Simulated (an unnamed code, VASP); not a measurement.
# Cross-check of GaP between VASP and the unnamed code, part 2 of 2

One calculation is typed for both programs; each brings its own data sets. How far apart do they land? The cell is taken from a series of runs on this material, whose earlier steps may have relaxed, scaled, displaced or heated it; both programs get it as it stands.

VASP 6.6.1 and the unnamed code.

So far: Starting point; VASP: zone-centre phonons, PBE.

## Step 3: unnamed code: zone-centre phonons, PBE

Level of this step: the unnamed code beside VASP: Kohn-Sham DFT, plane waves, PBE (unnamed code).

The unnamed code runs on its PAW soft_1 files.

The same cell, functional and mesh now go to the unnamed code, which takes its cutoff from its data sets.

Contents of input.yaml:

```yaml
crystal:
  lattice:
    - [0.0556608257, 2.8077295074, 2.7071691892]
    - [2.8077295074, 0.0556608257, 2.7071691892]
    - [2.8633903332, 2.8633903332, 1.0e-10]
  atoms:
    - { symbol: P, position: [0.7524686781, 0.7524686781, 0.7475313219] }
    - { symbol: Ga, position: [-0.0024686781, -0.0024686781, 0.0024686781] }
kpoints:
  mp_grid: { grid: [12, 12, 12] }
hamiltonian:
  xc: pbe
  pseudopotentials: { kind: paw, paw: { folder: soft_1 } }
scf:
  occupations: { method: fixed }
output:
  eigenvalues: true
phonons:
  method: dfpt
```

Started as:

```console
$ dft run input.yaml --threads 4 --pin off --max-ram 10240MiB --backend cpu --events-out ev --progress --plain --runs-dir out
```

Numbers of over 12 decimals in the logs are rounded to 6 here.

The log of the run:

```text
zone centre: on kpoints.mp_grid the ground state, and the responses unless they are solved on pairs of k-points, stand on 476 of the mesh's 1728 k-points, reduced under 2 symmetry operations, with k and −k counted as one. Each operation leaves every solved displacement unchanged or reverses it
Engine: dft, aarch64-unknown-linux-gnu
Pseudopotentials: kind: paw
Pseudopotential: P, paw, valence charge 5, recommended cutoff 420 eV (normal), soft_1/P.paw
Pseudopotential: Ga, paw, valence charge 13, recommended cutoff 420 eV (normal), soft_1/Ga.paw
Functional definition: PBE
  parameter kappa = 0.804
  parameter beta = 0.066725
  exchange = pbe_x(kappa = kappa, mu = beta*pi^2/3)
  correlation = pbe_c(beta = beta)
Crystal: 2 atoms, lattice volume = 42.666 Å³
Basis set: ecut = 420 eV, 849 PW (Γ), exchange–correlation on 60×60×60 points (8 copies of the dense FFT grid, shifted against one another)
Bands: 13, of which v1, the nominal top of the filled ones, is band 9 counted from 1 (8 counted from 0)
Symmetry: 4 space group operations
k-points: 476 of 1728 (irreducible under 2 space group operations, time reversal used)
Non-local potential: P, projectors of the file, l = 0: 2, l = 1: 2, l = 2: 1
Non-local potential: Ga, projectors of the file, l = 0: 2, l = 1: 2, l = 2: 3, l = 3: 1
PAW form: soft (Blöchl's): semilocal exchange-correlation on the pseudo side does not see the compensation charge
PAW one-centre angular grid: P, 110 points (default); XC on 64 Gauss nodes
PAW one-centre angular grid: Ga, 590 points (default); XC on 64 Gauss nodes
Initial density: superposition of atomic densities (chi_scale 0.1, normalization cell, long waves kept (reshape's long-wave potential 0.00 eV rms))
Initial wavefunctions: pseudopotential atomic-orbital guess
Functional: x = pbe(κ = 0.804, μ = 0.219515), c = pbe(β = 0.066725)
SCF iter   1: F=—  HF=-4539.675604 eV  |F-HF|=—  |Δ(HF+E_count)|=         —  Δρ=4.44e-2  dr2=6.70e-1  ethr=3.10e-3  ⟨swp⟩=5.0  Hψ=33204  notcnv=0  defer=932
preconditioner: auto → none  [insulator: Δε(μ)=1.402 eV  Ē_g=15.117 eV  n_scr=14 (ndim 8)  ℏωp=24.1 eV  f_vac=0.000  ε∞_Penn≈3.5]
SCF iter   2: F=—  HF=-4539.547209 eV  |F-HF|=—  |Δ(HF+E_count)|=   1.28e-1  Δρ=2.09e-2  dr2=1.01e-1  ethr=3.10e-3  ⟨swp⟩=2.1  Hψ=11396  notcnv=0  defer=897
SCF iter   3: F=—  HF=-4539.543588 eV  |F-HF|=—  |Δ(HF+E_count)|=   3.62e-3  Δρ=5.67e-3  dr2=1.38e-2  ethr=5.61e-4  ⟨swp⟩=3.0  Hψ=11438  notcnv=0  defer=937
SCF iter   4: F=—  HF=-4539.539997 eV  |F-HF|=—  |Δ(HF+E_count)|=   3.59e-3  Δρ=2.03e-3  dr2=7.22e-4  ethr=7.64e-5  ⟨swp⟩=2.2  Hψ=11514  notcnv=0  defer=946
SCF iter   5: F=—  HF=-4539.539624 eV  |F-HF|=—  |Δ(HF+E_count)|=   3.73e-4  Δρ=4.17e-4  dr2=3.12e-5  ethr=4.01e-6  ⟨swp⟩=2.0  Hψ=11424  notcnv=0  defer=952
SCF iter   6: F=—  HF=-4539.539643 eV  |F-HF|=—  |Δ(HF+E_count)|=   1.93e-5  Δρ=4.06e-5  dr2=4.19e-7  ethr=1.73e-7  ⟨swp⟩=2.5  Hψ=9438  notcnv=0  defer=154
SCF iter   7: F=—  HF=-4539.539644 eV  |F-HF|=—  |Δ(HF+E_count)|=   2.78e-7  Δρ=7.86e-6  dr2=2.27e-8  ethr=2.33e-9  ⟨swp⟩=2.0  Hψ=10472  notcnv=0  defer=7
SCF iter   8: F=—  HF=-4539.539644 eV  |F-HF|=—  |Δ(HF+E_count)|=   2.99e-8  Δρ=1.82e-6  dr2=1.24e-9  ethr=1.26e-10  ⟨swp⟩=2.3  Hψ=9093  notcnv=0  defer=7
SCF iter   9: F=-4539.539644 eV  HF=-4539.539644 eV  |F-HF|=4.55e-12  |Δ(HF+E_count)|=   2.81e-9  Δρ=2.09e-7  dr2=1.33e-11  ethr=1.00e-12  ⟨swp⟩=10.0  Hψ=46465  notcnv=0
SCF 1 converged in 9 iterations: F = -4539.539644 eV  dr2 = 1.33e-11
  greatest PAW one-centre occupation: 0.994 electrons in one spin orbital (limit 2), on the Ga atom at site 1 (counted from 0), in its partial waves of l = 2
DFPT response loops at Γ: preconditioner auto → none (the input reference at scf.mixing.eps_inf says where Resta's filter doesn't serve); β = 0.50; Broyden in place of MSR1
SCF converged after 9 iterations
Free energy (F): -4539.539644 eV
Harris-Foulkes:  -4539.539644 eV  (|F-HF|=4.55e-12)
Internal energy: -4539.539644 eV  (E = F + TS)
E sigma→0 (E₀):  -4539.539644 eV
Fermi energy:    6.532375 eV
--- Per-component energies (eV) ---
  E_band       = -67.914612
  E_kinetic    = 179.192813
  E_local      = -1710.289404  (includes V_loc(G=0)·N_el)
  E_nonlocal   = -60.358175
  E_hartree    = 1027.619143
  E_xc         = -135.571323
  E_vxc        = -116.138035  (∫ρ·V_xc dr)
  E_paw        = -2550.146074  (= ΣΔE_a)
  E_vpaw       = -415.559970  (= ΣTr[D̂ρ^β])
  E_aug_tail   = -0.000216  (compensation charges beyond the density's cutoff)
  E_ewald      = -1289.986408
  E_smearing   = -0.000000  (= −TS)
  E_closure    = 0.000000  (closes the sum)
  Σ components = -4539.539644   (vs F -4539.539644, Δ=0.00e0)
--- Band table (eV; the first three rows and the last of 476) ---
  k-point 0: bands = [... 5 lower, -5.6782, 6.2566, 6.4865, 6.5324, 7.7765, 10.1526, 10.3303, 10.5803]
  k-point 1: bands = [... 5 lower, -5.5965, 5.3964, 6.3721, 6.3831, 8.4034, 10.2920, 10.4904, 10.7229]
  k-point 2: bands = [... 5 lower, -5.3572, 3.9733, 6.1337, 6.1622, 8.7109, 10.6428, 11.0305, 11.2794]
  k-point 475: bands = [... 5 lower, -2.8604, 0.0694, 3.5675, 3.9876, 7.7661, 8.3538, 16.5177, 16.7120]
--- Phonons (Γ-DFPT): 4 representative perturbations + reference, on 476 of 1728 k-points (Σ response iterations 12) ---
  k mesh reduced under 2 symmetry operations, with k and −k counted as one. Each operation leaves every solved displacement unchanged or reverses it
  ASR residual: 1.678e-4 → 0.000e0 eV/Å²; symmetrization residual: 1.914e-6 eV/Å²
  ASR residual per site (eV/Å²): 8.77e-5 1.68e-4
  Γ frequencies (cm⁻¹): 0.00 0.00 0.00 323.77 334.98 344.16
  non-analytic LO–TO correction: not included (Born effective charges unavailable; polar crystals: no LO–TO splitting at Γ)
```

Wall time 34 s (4 threads of Arm Neoverse V1, shared host); peak memory 1 GiB.

In the SCF lines HF is the Harris–Foulkes energy and dr2 the Hartree energy of the density residual, in eV; the loop may stop once dr2 is under the threshold and the program's other checks hold. Hψ counts applications of the Hamiltonian.

## Step 4: Differences

Known differences besides the potentials themselves: fixed occupations in the unnamed code, narrow Gaussian smearing in VASP; the cutoff is 420 eV in the unnamed code and 500 eV in VASP. Total energies have different zeros and are not compared.

Compared:

| quantity | unnamed code | VASP | difference |
| --- | --- | --- | --- |
| optical mode 1 (cm⁻¹) | 323.8 | 323.0 | +0.23 % |
| optical mode 2 (cm⁻¹) | 335.0 | 334.1 | +0.26 % |
| optical mode 3 (cm⁻¹) | 344.2 | 343.0 | +0.33 % |

Modes are paired by rising frequency, not by their patterns, so a pair may set unlike modes beside each other; they are those without the splitting of longitudinal modes.

## Step 5: Summary of results

```yaml
r_m_s_difference_of_the_optical_zone_centre_modes_each_program_s_sorted_by_frequency_zone_centre_phonons_pbe: 0.94 cm⁻¹
```

The r.m.s. difference of the optical zone-centre modes, each program's sorted by frequency is 0.94 cm⁻¹ (zone-centre phonons, PBE). How closely two codes agree says nothing of how well the functional describes the real material.

[Lines on the potential files, build, host, timing and source positions are cut from VASP's logs without a mark.]

[Logs are printed without paths, hosts, clocks, repeated set-up lines and the standing remarks that a program may print on its own settings, such as how far it seeks lower states.]

[Hosts, paths, dates, database ids (printed as entryN), source tags and the programs' standing remarks are cut or masked in the printed files.]

[VASP runs that did not converge can be left out without a line of their own.]
